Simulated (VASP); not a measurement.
# SrCuGe (P-6m2) in VASP: single point with PBEsol

Aim: the single point of SrCuGe with PBEsol.

Everything below comes from runs of VASP 6.6.1. Logs are shortened: lines on timing, memory, paths and dates and some standing lists are left out, and cuts for length are marked.

### Step 1. The cell of the first run

The structure is hexagonal, space group P-6m2 (No. 187). Conventional cell: a = 4.164 Å, b = 4.164 Å, c = 4.525 Å, α = 90.00°, β = 90.00°, γ = 120.00°. Within 4.3 Å of Sr (site symmetry -6m2) lie 6 Ge at 3.30 Å and 6 Cu at 3.30 Å and 6 Sr at 4.16 Å. Cu (site symmetry -6m2) has 3 Ge at 2.40 Å and 6 Sr at 3.30 Å within 3.4 Å. Ge (site symmetry -6m2) has 3 Cu at 2.40 Å and 6 Sr at 3.30 Å within 3.4 Å.

### Step 2. Single point, PBEsol

INCAR

```
SYSTEM = SrCuGe
ALGO = Normal
EDIFF = 1E-7
ENCUT = 520
GGA = PS
ISIF = 2
ISMEAR = -1
LASPH = .TRUE.
LCHARG = .FALSE.
LREAL = .FALSE.
LWAVE = .FALSE.
NBANDS = 24
NELM = 100
PREC = Accurate
SIGMA = 0.15
```

KPOINTS

```
k-points
0
G
  12 12 10
  0 0 0
```

POSCAR

```
SrCuGe
1.0
    4.1636850861      0.0000000000      0.0000000000
   -2.0818425431      3.6058570580      0.0000000000
    0.0000000000      0.0000000000      4.5246365376
Sr Cu Ge
1 1 1
Direct
    0.6666666667      0.3333333333      0.0000000000
    0.0000000000      0.0000000000      0.5000000000
    0.3333333333      0.6666666667      0.5000000000
```

Potentials or basis: VASP PAW PBE potentials, release 64 (Sr_sv, Cu, Ge_d).

Run with:

```
$ cat potpaw_PBE.64/Sr_sv/POTCAR potpaw_PBE.64/Cu/POTCAR potpaw_PBE.64/Ge_d/POTCAR > POTCAR
$ mpirun -np 1 vasp_std > vasp.out
```

OUTCAR:

```text
SYSTEM = SrCuGe
   EDIFF = 1E-7
   ENCUT = 520
   GGA = PS
   ISIF = 2
   ISMEAR = -1
   LASPH = .TRUE.
   LREAL = .FALSE.
   NELM = 100
   PREC = Accurate

 ion  position               nearest neighbor table
   1  0.667  0.333  0.000-   3 3.30   3 3.30   2 3.30   2 3.30   3 3.30   3 3.30   2 3.30   2 3.30
                             2 3.30   2 3.30   3 3.30   3 3.30
   2  0.000  0.000  0.500-   3 2.40   3 2.40   3 2.40   1 3.30   1 3.30   1 3.30   1 3.30   1 3.30
                             1 3.30
   3  0.333  0.667  0.500-   2 2.40   2 2.40   2 2.40   1 3.30   1 3.30   1 3.30   1 3.30   1 3.30
                             1 3.30

  LATTYP: Found a hexagonal cell.
 ALAT       =     4.1636850861
 C/A-ratio  =     1.0866903822

  Lattice vectors:

 A1 = (   4.1636850861,   0.0000000000,   0.0000000000)
 A2 = (  -2.0818425431,   3.6058570580,   0.0000000000)
 A3 = (   0.0000000000,   0.0000000000,   4.5246365376)

Analysis of symmetry for initial positions (statically):
=====================================================================
 Subroutine PRICEL returns:
 Original cell was already a primitive cell.

 Routine SETGRP: Setting up the symmetry group for a
 hexagonal supercell.

 Subroutine GETGRP returns: Found 12 space group operations
 (whereof 12 operations were pure point group operations)
 out of a pool of 24 trial point group operations.

The static configuration has the point symmetry D_3h.

Analysis of symmetry for dynamics (positions and initial velocities):
=====================================================================
 Subroutine PRICEL returns:
 Original cell was already a primitive cell.

 Routine SETGRP: Setting up the symmetry group for a
 hexagonal supercell.

 Subroutine GETGRP returns: Found 12 space group operations
 (whereof 12 operations were pure point group operations)
 out of a pool of 24 trial point group operations.

The dynamic configuration has the point symmetry D_3h.

 Subroutine INISYM returns: Found 12 space group operations
 (whereof 12 operations are pure point group operations),
 and found     1 'primitive' translations

----------------------------------------------------------------------------------------

                                     Primitive cell

  volume of cell :      67.9313

  direct lattice vectors                    reciprocal lattice vectors
     4.163685086  0.000000000  0.000000000     0.240171862  0.138663289  0.000000000
    -2.081842543  3.605857058  0.000000000     0.000000000  0.277326578  0.000000000
     0.000000000  0.000000000  4.524636538     0.000000000  0.000000000  0.221012228

  length of vectors
     4.163685086  4.163685086  4.524636538     0.277326578  0.277326578  0.221012228

  position of ions in fractional coordinates (direct lattice)
     0.666666667  0.333333333  0.000000000
     0.000000000  0.000000000  0.500000000
     0.333333333  0.666666667  0.500000000

  ion indices of the primitive-cell ions
   primitive index   ion index
                 1           1
                 2           2
                 3           3

----------------------------------------------------------------------------------------

 KPOINTS: k-points

Automatic generation of k-mesh.
 Grid dimensions read from file:
 generate k-points for:   12   12   10

 Generating k-lattice:

  Cartesian coordinates                     Fractional coordinates (reciprocal lattice)
     0.020014322  0.011555274  0.000000000     0.083333333  0.000000000  0.000000000
     0.000000000  0.023110548  0.000000000     0.000000000  0.083333333  0.000000000
     0.000000000  0.000000000  0.022101223     0.000000000  0.000000000  0.100000000

  Length of vectors
     0.023110548  0.023110548  0.022101223

  Shift w.r.t. Gamma in fractional coordinates (k-lattice)
     0.000000000  0.000000000  0.000000000

 Subroutine IBZKPT returns following result:
 ===========================================

 Found    114 irreducible k-points:

 Following reciprocal coordinates:
            Coordinates               Weight
  0.000000  0.000000  0.000000      1.000000
  0.083333 -0.000000  0.000000      6.000000
  0.166667 -0.000000  0.000000      6.000000
  0.250000 -0.000000  0.000000      6.000000
  0.333333 -0.000000  0.000000      6.000000
  0.416667 -0.000000  0.000000      6.000000
[... 16 lines left out ...]
  0.250000 -0.000000  0.100000     12.000000
  0.333333 -0.000000  0.100000     12.000000
 [... further k-points ...]
   k-points           NKPTS =    114   k-points in BZ     NKDIM =    114   number of bands    NBANDS=     24
   number of dos      NEDOS =    301   number of ions     NIONS =      3
   total plane-waves  NPLWV =  36864
   dimension x,y,z NGX =    32 NGY =   32 NGZ =   36
   dimension x,y,z NGXF=    64 NGYF=   64 NGZF=   72
   ions per type =               1   1   1
   NGX,Y,Z   is equivalent  to a cutoff of  12.78, 12.78, 13.23 a.u.
   NGXF,Y,Z  is equivalent  to a cutoff of  25.55, 25.55, 26.45 a.u.
 SYSTEM =  SrCuGe
   PREC   = accura    normal or accurate (medium, high low for compatibility)
   ISTART =      0    job   : 0-new  1-cont  2-samecut
   ICHARG =      2    charge: 1-file 2-atom 10-const
   ISPIN  =      1    spin polarized calculation?
   LNONCOLLINEAR =      F non collinear calculations
   LSORBIT =      F    spin-orbit coupling
   LASPH  =      T    aspherical Exc in radial PAW
   ENCUT  =  520.0 eV  38.22 Ry    6.18 a.u.   7.74  7.74  8.41*2*pi/ulx,y,z
   NELM   =    100;   NELMIN=  2; NELMDL= -5     # of ELM steps
   EDIFF  = 0.1E-06   stopping-criterion for ELM
   LREAL  =      F    real-space projection
   EDIFFG = 0.1E-05   stopping-criterion for IOM
   NSW    =      0    number of steps for IOM
   IBRION =     -1    ionic relax: 0-MD 1-quasi-New 2-CG
   NFREE  =      0    steps in history (QN), initial steepest desc. (CG)
   ISIF   =      2    stress and relaxation
   ISYM   =      2    0-nonsym 1-usesym 2-fastsym
   POTIM  = 0.5000    time-step for ionic-motion
   TEBEG  =    0.0;   TEEND  =   0.0 temperature during run
   PSTRESS=    0.0 pullay stress
   NELECT =      35.0000    total number of electrons
   NUPDOWN=      -1.0000    fix difference up-down
   EMIN   =  10.00;   EMAX   =-10.00  energy-range for DOS
   EFERMI =   0.00;   METHOD = LEGACY
   ISMEAR =    -1;   SIGMA  =   0.15  broadening in eV -4-tet -1-fermi 0-gaus
   EFERMI_NEDOS =   21; number of points for ismear=-14 and -15
   IALGO  =     38    algorithm
   IMIX   =      4    mixing-type and parameters
     AMIX     =   0.40;   BMIX     =  1.00
     AMIX_MAG =   1.60;   BMIX_MAG =  1.00
  volume/ion in A,a.u.               =      22.64       152.81
  Fermi-wavevector in a.u.,A,eV,Ry     =   1.312424  2.480122 23.435446  1.722457
  Thomas-Fermi vector in A             =   2.442817
   LORBIT       =      0    0 simple, 1 ext, 2 COOP (PROOUT), +10 PAW based schemes
   GGA     = PS    functional components
   LHFCALC =     F    Hartree Fock is set to
   AEXX    =    0.0000 exact exchange contribution
   IVDW    =     0    specifies the selected vdW correction
   LEPSILON=     F    determine dielectric tensor
   LRPA    =     F    only Hartree local field effects (RPA)
 non-spin polarized calculation
  energy-cutoff  :      520.00
  volume of cell :       67.93
 maximum number of plane-waves:      1871
 NGX is ok and might be reduce to    32
   NGX = 15   NGY = 15   NGZ = 17

 number of electron      34.9999987 magnetization

 Free energy of the ion-electron system (eV)
  ---------------------------------------------------
  ext. energy  EPLUGINS =         0.00000000
  ---------------------------------------------------
  free energy    TOTEN  =       -12.38439946 eV

  energy without entropy =      -12.25664580  energy(sigma->0) =      -12.32052263

 E-fermi :   3.9975     XC(G=0): -10.1748

 val. band max:        3.9759893773   @ k =   0.5000  -0.0000   0.0000
 cond. band min:       4.0027467968   @ k =   0.3333  -0.0000   0.2000
 fundamental gap:      0.0267574196
 Fermi energy:         3.9975379924

 k-point     1 :       0.0000    0.0000    0.0000
  band No.  band energies     occupation
      1     -30.8485      2.00000
      2     -19.5891      2.00000
      3     -19.5855      2.00000
      4     -19.5855      2.00000
      5     -19.5788      2.00000
      6     -19.5788      2.00000
[... 16 lines left out ...]
     23       9.2720      0.00000
     24       9.2720      0.00000

 k-point     2 :       0.0833   -0.0000    0.0000
  band No.  band energies     occupation
      1     -30.8475      2.00000
      2     -19.5889      2.00000
      3     -19.5856      2.00000
      4     -19.5853      2.00000
      5     -19.5790      2.00000
      6     -19.5789      2.00000
[... 16 lines left out ...]
     23       9.1309      0.00000
     24       9.2488      0.00000

 k-point     3 :       0.1667   -0.0000    0.0000
  band No.  band energies     occupation
      1     -30.8446      2.00000
      2     -19.5885      2.00000
      3     -19.5859      2.00000
      4     -19.5847      2.00000
      5     -19.5794      2.00000
      6     -19.5790      2.00000
[... 16 lines left out ...]
     23       9.0206      0.00000
     24       9.3194      0.00000

 k-point     4 :       0.2500   -0.0000    0.0000
  band No.  band energies     occupation
      1     -30.8407      2.00000
      2     -19.5882      2.00000
      3     -19.5860      2.00000
      4     -19.5840      2.00000
      5     -19.5801      2.00000
      6     -19.5791      2.00000
[... 16 lines left out ...]
     23       9.1107      0.00000
     24       9.1225      0.00000

 k-point     5 :       0.3333   -0.0000    0.0000
  band No.  band energies     occupation
      1     -30.8369      2.00000
      2     -19.5883      2.00000
      3     -19.5857      2.00000
      4     -19.5832      2.00000
      5     -19.5807      2.00000
      6     -19.5793      2.00000
[... 451 lines left out ...]
 k-point    22 :       0.1667   -0.0000    0.1000
  band No.  band energies     occupation
      1     -30.8443      2.00000
      2     -19.5883      2.00000
      3     -19.5858      2.00000
      4     -19.5847      2.00000
      5     -19.5795      2.00000
      6     -19.5791      2.00000
[... 16 lines left out ...]
     23       9.6307      0.00000
     24       9.6309      0.00000

 k-point    23 :       0.2500   -0.0000    0.1000
  band No.  band energies     occupation
      1     -30.8405      2.00000
      2     -19.5881      2.00000
      3     -19.5859      2.00000
      4     -19.5839      2.00000
      5     -19.5800      2.00000
      6     -19.5792      2.00000
[... 16 lines left out ...]
     23       9.5934      0.00000
     24       9.8463      0.00000

 k-point    24 :       0.3333   -0.0000    0.1000
  band No.  band energies     occupation
      1     -30.8366      2.00000
      2     -19.5882      2.00000
      3     -19.5856      2.00000
      4     -19.5832      2.00000
      5     -19.5806      2.00000
      6     -19.5794      2.00000
[... 16 lines left out ...]
     23       9.7023      0.00000
     24       9.9275      0.00000

 [... further k-points ...]
[... 5 lines left out ...]
  --------------------------------------------------------------------------------------
  -------------------------------------------------------------------------------------
  Total        0.1168504      0.1168504      0.0734096     -0.0000000      0.0000000     -0.0000000
  in kB        2.7559453      2.7559453      1.7313832     -0.0000000      0.0000000     -0.0000000
  external PRESSURE =       2.4144246 kB  Pullay stress =       0.0000000 kB

 VOLUME and BASIS-vectors are now :
 -----------------------------------------------------------------------------
  energy-cutoff  :      520.00
  volume of cell :       67.93
      direct lattice vectors                 reciprocal lattice vectors
     4.163685086  0.000000000  0.000000000     0.240171862  0.138663289  0.000000000
    -2.081842543  3.605857058  0.000000000     0.000000000  0.277326578  0.000000000
     0.000000000  0.000000000  4.524636538     0.000000000  0.000000000  0.221012228

 POSITION                                       TOTAL-FORCE (eV/Angst)
 -----------------------------------------------------------------------------------
      2.08184      1.20195      0.00000         0.000000      0.000000      0.000000
      0.00000      0.00000      2.26232        -0.000000     -0.000000      0.000000
     -0.00000      2.40390      2.26232         0.000000      0.000000      0.000000
 -----------------------------------------------------------------------------------
    total drift:                               -0.000000      0.000000     -0.000000

  FREE ENERGIE OF THE ION-ELECTRON SYSTEM (eV)
  ---------------------------------------------------
  free  energy   TOTEN  =       -12.3843994561 eV

  energy  without entropy=      -12.2566458020  energy(sigma->0) =      -12.32052263
```

Run time: 2.6 min. Hardware: 1 thread of AMD EPYC 9R45 (Zen 5), shared host; peak memory 0.31 GiB.

Results:

```
Free energy            : -12.3844 eV
Pressure               : 0.2 GPa
Band gap on the k mesh : zero (an odd number of electrons rules out a gap without spin polarisation)
```

Caveat: the PAW data sets were made with another functional, which shifts forces and pressure a little.

The gap in the log of VASP goes by the Fermi energy; the results here count the filled bands.